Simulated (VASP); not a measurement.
# OsRu (P-6m2) in VASP: settings compared

Aim: see how the results for OsRu move with the level of theory and the settings. Levels: BLYP, LDA, r2SCAN. Tasks: single point.

All numbers are computed with VASP 6.6.1; they aren't measurements. Logs are shortened: lines on timing, memory, paths and dates and some standing lists are left out, and cuts for length are marked.

### Step 1. The crystal as given

Symmetry: P-6m2, No. 187, hexagonal system. The conventional cell has a = 2.727 Å, b = 2.727 Å, c = 4.300 Å, α = 90.00°, β = 90.00°, γ = 120.00°. Around Ru (site symmetry -6m2) lie 6 Os at 2.66 Å and 6 Ru at 2.73 Å. Around Os (site symmetry -6m2) lie 6 Ru at 2.66 Å and 6 Os at 2.73 Å.

The cell comes from a database or a generator and needn't be the stable form of this composition.

### Step 2. Single point, BLYP

The input, INCAR:

```
SYSTEM = OsRu
PREC = Accurate ; ENCUT = 520
EDIFF = 1E-6 ; ISMEAR = -1
SIGMA = 0.1 ; LREAL = .False.
LASPH = .True. ; NELM = 80
ALGO = Normal ; ISIF = 2
LWAVE = .False. ; LCHARG = .True.
GGA = B5 ; ALDAX = 1.0
AGGAX = 1.0 ; AGGAC = 1.0
ALDAC = 0.0 ; LELF = .True.
LVHAR = .True. ; NBANDS = 18
```

The input, KPOINTS:

```
regular mesh
0
Gamma
  13 13 7
  0 0 0
```

The input, POSCAR:

```
OsRu
1.0
    2.7270104600      0.0000000000      0.0000000000
   -1.3635052300      2.3616603300      0.0000000000
    0.0000000000      0.0000000000      4.3003200600
Ru Os
1 1
Direct
    0.3333333318      0.6666666709      0.0000000000
    0.6666666682      0.3333333291      0.5000000000
```

Potentials or basis: VASP PAW PBE potentials, release 64 (Ru_pv, Os).

Launch:

```sh
$ cat potpaw_PBE.64/Ru_pv/POTCAR potpaw_PBE.64/Os/POTCAR > POTCAR
$ mpirun -np 1 vasp_std > vasp.out
```

OUTCAR:

```text
SYSTEM = OsRu
   PREC = Accurate
   ENCUT = 520
   EDIFF = 1E-6
   ISMEAR = -1
   LREAL = .False.
   LASPH = .True.
   NELM = 80
   ISIF = 2
   GGA = B5

 ion  position               nearest neighbor table
   1  0.333  0.667  0.000-   2 2.66   2 2.66   2 2.66   2 2.66   2 2.66   2 2.66
   2  0.667  0.333  0.500-   1 2.66   1 2.66   1 2.66   1 2.66   1 2.66   1 2.66

  LATTYP: Found a hexagonal cell.
 ALAT       =     2.7270104600
 C/A-ratio  =     1.5769356675

  Lattice vectors:

 A1 = (   2.7270104600,   0.0000000000,   0.0000000000)
 A2 = (  -1.3635052300,   2.3616603300,   0.0000000000)
 A3 = (   0.0000000000,   0.0000000000,   4.3003200600)

Analysis of symmetry for initial positions (statically):
=====================================================================
 Subroutine PRICEL returns:
 Original cell was already a primitive cell.

 Routine SETGRP: Setting up the symmetry group for a
 hexagonal supercell.

 Subroutine GETGRP returns: Found 12 space group operations
 (whereof 12 operations were pure point group operations)
 out of a pool of 24 trial point group operations.

The static configuration has the point symmetry D_3h.

Analysis of symmetry for dynamics (positions and initial velocities):
=====================================================================
 Subroutine PRICEL returns:
 Original cell was already a primitive cell.

 Routine SETGRP: Setting up the symmetry group for a
 hexagonal supercell.

 Subroutine GETGRP returns: Found 12 space group operations
 (whereof 12 operations were pure point group operations)
 out of a pool of 24 trial point group operations.

The dynamic configuration has the point symmetry D_3h.

 Subroutine INISYM returns: Found 12 space group operations
 (whereof 12 operations are pure point group operations),
 and found     1 'primitive' translations

----------------------------------------------------------------------------------------

                                     Primitive cell

  volume of cell :      27.6952

  direct lattice vectors                    reciprocal lattice vectors
     2.727010460  0.000000000  0.000000000     0.366701930  0.211715459  0.000000000
    -1.363505230  2.361660330  0.000000000     0.000000000  0.423430917  0.000000000
     0.000000000  0.000000000  4.300320060     0.000000000  0.000000000  0.232540831

  length of vectors
[... 72 lines left out ...]
 SYSTEM =  OsRu
   PREC   = accura    normal or accurate (medium, high low for compatibility)
   ISTART =      0    job   : 0-new  1-cont  2-samecut
   ICHARG =      2    charge: 1-file 2-atom 10-const
   ISPIN  =      1    spin polarized calculation?
   LNONCOLLINEAR =      F non collinear calculations
   LSORBIT =      F    spin-orbit coupling
   LASPH  =      T    aspherical Exc in radial PAW
   ENCUT  =  520.0 eV  38.22 Ry    6.18 a.u.   5.07  5.07  8.00*2*pi/ulx,y,z
   NELM   =     80;   NELMIN=  2; NELMDL= -5     # of ELM steps
   EDIFF  = 0.1E-05   stopping-criterion for ELM
   LREAL  =      F    real-space projection
   EDIFFG = 0.1E-04   stopping-criterion for IOM
   NSW    =      0    number of steps for IOM
   IBRION =     -1    ionic relax: 0-MD 1-quasi-New 2-CG
   NFREE  =      0    steps in history (QN), initial steepest desc. (CG)
   ISIF   =      2    stress and relaxation
   ISYM   =      2    0-nonsym 1-usesym 2-fastsym
   POTIM  = 0.5000    time-step for ionic-motion
   TEBEG  =    0.0;   TEEND  =   0.0 temperature during run
   PSTRESS=    0.0 pullay stress
   NELECT =      22.0000    total number of electrons
   NUPDOWN=      -1.0000    fix difference up-down
   EMIN   =  10.00;   EMAX   =-10.00  energy-range for DOS
   EFERMI =   0.00;   METHOD = LEGACY
   ISMEAR =    -1;   SIGMA  =   0.10  broadening in eV -4-tet -1-fermi 0-gaus
   EFERMI_NEDOS =   21; number of points for ismear=-14 and -15
   IALGO  =     38    algorithm
   IMIX   =      4    mixing-type and parameters
     AMIX     =   0.40;   BMIX     =  1.00
     AMIX_MAG =   1.60;   BMIX_MAG =  1.00
  volume/ion in A,a.u.               =      13.85        93.45
  Fermi-wavevector in a.u.,A,eV,Ry     =   1.516168  2.865142 31.276611  2.298766
  Thomas-Fermi vector in A             =   2.625594
   LORBIT       =      0    0 simple, 1 ext, 2 COOP (PROOUT), +10 PAW based schemes
   GGA     = B5    functional components
   LHFCALC =     F    Hartree Fock is set to
   AEXX    =    0.0000 exact exchange contribution
   IVDW    =     0    specifies the selected vdW correction
   LEPSILON=     F    determine dielectric tensor
   LRPA    =     F    only Hartree local field effects (RPA)
 non-spin polarized calculation
  energy-cutoff  :      520.00
  volume of cell :       27.70
 maximum number of plane-waves:       760
   NGX = 11   NGY = 11   NGZ = 15

 number of electron      22.0000006 magnetization

 Free energy of the ion-electron system (eV)
  ---------------------------------------------------
  ext. energy  EPLUGINS =         0.00000000
  ---------------------------------------------------
  free energy    TOTEN  =       -17.50641101 eV

  energy without entropy =      -17.45921971  energy(sigma->0) =      -17.48281536

 E-fermi :  11.6376     XC(G=0): -13.3703

 val. band max:       11.6288794023   @ k =   0.2308  -0.0000   0.2857
 cond. band min:      11.6427475555   @ k =   0.4615   0.0769   0.2857
 fundamental gap:      0.0138681533
 Fermi energy:        11.6375605481

 k-point     1 :       0.0000    0.0000    0.0000
  band No.  band energies     occupation
      1     -31.4307      2.00000
      2     -30.9595      2.00000
      3     -30.9595      2.00000
      4       2.1068      2.00000
      5       4.9460      2.00000
      6       8.7816      2.00000
[... 481 lines left out ...]
      5       5.6688      2.00000
      6       7.8940      2.00000
[... 10 lines left out ...]
     17      22.5032      0.00000
     18      27.4341      0.00000

 [... further k-points ...]
[... 5 lines left out ...]
  --------------------------------------------------------------------------------------
  -------------------------------------------------------------------------------------
  Total        3.8429644      3.8429644      3.9873027      0.0000000      0.0000000     -0.0000000
  in kB      222.3166178    222.3166169    230.6666323      0.0000000      0.0000000     -0.0000000
  external PRESSURE =     225.0999557 kB  Pullay stress =       0.0000000 kB

 VOLUME and BASIS-vectors are now :
 -----------------------------------------------------------------------------
  energy-cutoff  :      520.00
  volume of cell :       27.70
      direct lattice vectors                 reciprocal lattice vectors
     2.727010460  0.000000000  0.000000000     0.366701930  0.211715459  0.000000000
    -1.363505230  2.361660330  0.000000000     0.000000000  0.423430917  0.000000000
     0.000000000  0.000000000  4.300320060     0.000000000  0.000000000  0.232540831

 POSITION                                       TOTAL-FORCE (eV/Angst)
 -----------------------------------------------------------------------------------
     -0.00000      1.57444      0.00000        -0.000000      0.000000      0.000000
      1.36351      0.78722      2.15016         0.000000      0.000000      0.000000
 -----------------------------------------------------------------------------------
    total drift:                                0.000009     -0.000009     -0.000000

  FREE ENERGIE OF THE ION-ELECTRON SYSTEM (eV)
  ---------------------------------------------------
  free  energy   TOTEN  =       -17.5064110138 eV

  energy  without entropy=      -17.4592197122  energy(sigma->0) =      -17.48281536
```

Wall time 19 s (1 thread of Intel Xeon 6975P-C (Granite Rapids), shared host); peak memory 0.17 GiB.

What came out:

* Free energy: -17.5064 eV
* Pressure: 22.5 GPa
* Band gap on the k mesh: none (metal or under the smearing width)

Caveat: so large a pressure means that the cell lies far from this level's equilibrium, or that cutoff or potentials fall short; the potentials were made for another functional, which shifts forces and pressure. Spin-orbit coupling is left out, which matters for the levels of Os.

### Step 3. Single point, LDA

The input, INCAR:

```
PREC = Accurate ; ENCUT = 520
EDIFF = 1E-6 ; ISMEAR = -1
SIGMA = 0.1 ; LREAL = F
LASPH = T ; NELM = 80
ALGO = Normal ; ISIF = 2
LWAVE = F ; LCHARG = F
NBANDS = 18
```

The input, KPOINTS:

```
regular mesh
0
Gamma
  13 13 7
```

POSCAR is that of step 2.

Potentials or basis: VASP PAW LDA potentials, release 64 (Ru_pv, Os).

Launch:

```sh
$ cat potpaw_LDA.64/Ru_pv/POTCAR potpaw_LDA.64/Os/POTCAR > POTCAR
$ mpirun -np 1 vasp_std > vasp.out
```

Wall time 14 s (1 thread of Intel Xeon 6975P-C (Granite Rapids), shared host); peak memory 0.16 GiB.

Results (log left out):

| Property | Result |
| --- | --- |
| Free energy | -23.3597 eV |
| Pressure | -11.4 GPa |
| Band gap on the k mesh | none (metal or under the smearing width) |

Levels at points of the mesh, in eV from the Fermi level:
```
           k point  band 8  band 9  band 10  band 11  band 12  band 13  band 14  band 15
(0.00, 0.00, 0.00)   -2.60   -2.07    -2.07    -1.52    -1.52     0.72     1.43     1.43
```

### Step 4. Single point, r2SCAN

POSCAR is that of step 3.

The input, INCAR.step1:

```
PREC = Accurate
ENCUT = 520
ISMEAR = -1
SIGMA = 0.1
LREAL = False
LASPH = True
NELM = 100
NBANDS = 18
GGA = PE
ALGO = Normal
EDIFF = 1E-4
LWAVE = True
LCHARG = False
```

The input, INCAR.step2:

```
PREC = Accurate
ENCUT = 520
EDIFF = 1E-6
ISMEAR = -1
SIGMA = 0.1
LREAL = False
LASPH = True
NELM = 100
ALGO = Normal
ISIF = 2
LWAVE = False
LCHARG = False
METAGGA = R2SCAN
LMIXTAU = True
NBANDS = 18
ISTART = 1
```

The input, KPOINTS:

```
Automatic mesh
0
Gamma
  13 13 7
```

Potentials or basis: VASP PAW PBE potentials, release 64 (Ru_pv, Os).

Launch:

```sh
$ cat potpaw_PBE.64/Ru_pv/POTCAR potpaw_PBE.64/Os/POTCAR > POTCAR
$ cp INCAR.step1 INCAR
$ mpirun -np 1 vasp_std > vasp.out
$ cp INCAR.step2 INCAR
$ mpirun -np 1 vasp_std > vasp.out
```

OUTCAR:

```text
PREC = Accurate
   ENCUT = 520
   EDIFF = 1E-6
   ISMEAR = -1
   LREAL = False
   LASPH = True
   NELM = 100
   ISIF = 2
   METAGGA = R2SCAN
   ISTART = 1

 ion  position               nearest neighbor table
   1  0.333  0.667  0.000-   2 2.66   2 2.66   2 2.66   2 2.66   2 2.66   2 2.66
   2  0.667  0.333  0.500-   1 2.66   1 2.66   1 2.66   1 2.66   1 2.66   1 2.66

  LATTYP: Found a hexagonal cell.
 ALAT       =     2.7270104600
 C/A-ratio  =     1.5769356675

[... 190 lines left out ...]
      2     -33.2057      2.00000
      3     -33.2057      2.00000
      4       0.7271      2.00000
      5       3.8211      2.00000
      6       7.9482      2.00000
[... 481 lines left out ...]
      5       4.5747      2.00000
      6       6.9891      2.00000
[... 10 lines left out ...]
     17      22.1899      0.00000
     18      27.1139      0.00000

 [... further k-points ...]
[... 5 lines left out ...]
  --------------------------------------------------------------------------------------
  -------------------------------------------------------------------------------------
  Total       -0.2087004     -0.2087004     -0.1447127      0.0000000      0.0000000      0.0000000
  in kB      -12.0733784    -12.0733784     -8.3716702      0.0000000      0.0000000      0.0000000
  external PRESSURE =     -10.8394757 kB  Pullay stress =       0.0000000 kB

 VOLUME and BASIS-vectors are now :
 -----------------------------------------------------------------------------
  energy-cutoff  :      520.00
  volume of cell :       27.70
      direct lattice vectors                 reciprocal lattice vectors
     2.727010460  0.000000000  0.000000000     0.366701930  0.211715459  0.000000000
    -1.363505230  2.361660330  0.000000000     0.000000000  0.423430917  0.000000000
     0.000000000  0.000000000  4.300320060     0.000000000  0.000000000  0.232540831

 POSITION                                       TOTAL-FORCE (eV/Angst)
 -----------------------------------------------------------------------------------
     -0.00000      1.57444      0.00000        -0.000000     -0.000000      0.000000
      1.36351      0.78722      2.15016         0.000000      0.000000      0.000000
 -----------------------------------------------------------------------------------
    total drift:                                0.000009     -0.000009     -0.000000

  FREE ENERGIE OF THE ION-ELECTRON SYSTEM (eV)
  ---------------------------------------------------
  free  energy   TOTEN  =       -78.4710303382 eV

  energy  without entropy=      -78.4292593719  energy(sigma->0) =      -78.45014486
```

OUTCAR.step1:

```text
PREC = Accurate
   ENCUT = 520
   ISMEAR = -1
   LREAL = False
   LASPH = True
[... 726 lines left out ...]
     -0.00000      1.57444      0.00000         0.000000      0.000000      0.000000
      1.36351      0.78722      2.15016        -0.000000      0.000000      0.000000
 -----------------------------------------------------------------------------------
    total drift:                                0.000009     -0.000009     -0.000000

  FREE ENERGIE OF THE ION-ELECTRON SYSTEM (eV)
  ---------------------------------------------------
  free  energy   TOTEN  =       -20.5198278885 eV

  energy  without entropy=      -20.4757076919  energy(sigma->0) =      -20.49776779
```

OSZICAR.step1:

```text
N       E                     dE             d eps       ncg     rms          rms(c)
DAV:   1     0.187451456236E+03    0.18745E+03   -0.12934E+04  3024   0.127E+03
DAV:   2    -0.169327584529E+02   -0.20438E+03   -0.19722E+03  3062   0.394E+02
DAV:   3    -0.218924342221E+02   -0.49597E+01   -0.48866E+01  3614   0.632E+01
DAV:   4    -0.219369334621E+02   -0.44499E-01   -0.44403E-01  3856   0.573E+00
DAV:   5    -0.219377013250E+02   -0.76786E-03   -0.76169E-03  3868   0.605E-01    0.203E+01
DAV:   6    -0.207483963173E+02    0.11893E+01   -0.21480E+00  3876   0.124E+01    0.774E+00
DAV:   7    -0.207074648651E+02    0.40931E-01   -0.21635E+00  3484   0.113E+01    0.401E+00
DAV:   8    -0.205267750561E+02    0.18069E+00   -0.85786E-01  3768   0.702E+00    0.784E-01
DAV:   9    -0.205202149207E+02    0.65601E-02   -0.31809E-02  3294   0.150E+00    0.319E-01
DAV:  10    -0.205198654124E+02    0.34951E-03   -0.53213E-04  3824   0.269E-01    0.204E-01
DAV:  11    -0.205198278885E+02    0.37524E-04   -0.26335E-04  2254   0.125E-01
   1 F= -.20519828E+02 E0= -.20497768E+02  d E =-.441202E-01
```

It took 59 s on 1 thread of Intel Xeon 6975P-C (Granite Rapids), shared host; peak memory 0.17 GiB.

What came out:

```
Free energy            : -78.4710 eV
Pressure               : -1.1 GPa
Band gap on the k mesh : none (metal or under the smearing width)
```

Caveat: the PAW data sets were made with another functional, which shifts forces and pressure a little. The run has no spin-orbit coupling, so splittings on Os are missing.

### Step 5. Overview

| level | potentials or basis | gap on the mesh (eV) | pressure (GPa) |
| --- | --- | --- | --- |
| BLYP | VASP PAW PBE potentials, release 64 (Ru_pv, Os) | none | 22.5 |
| LDA | VASP PAW LDA potentials, release 64 (Ru_pv, Os) | none | -11.4 |
| r2SCAN | VASP PAW PBE potentials, release 64 (Ru_pv, Os) | none | -1.1 |

Alike in all rows: task single point; no spin polarisation; cell as given; k mesh 13 × 13 × 7; cutoff (eV) 520; smearing fermi-dirac 0.1 eV.

Caveats: so large a pressure means that the cell lies far from this level's equilibrium, or that cutoff or potentials fall short (some runs); the potentials were made for another functional, which shifts forces and pressure (some runs); the PAW data sets were made with another functional, which shifts forces and pressure a little (some runs).

Absolute energies hang on the potentials; compare differences alone.
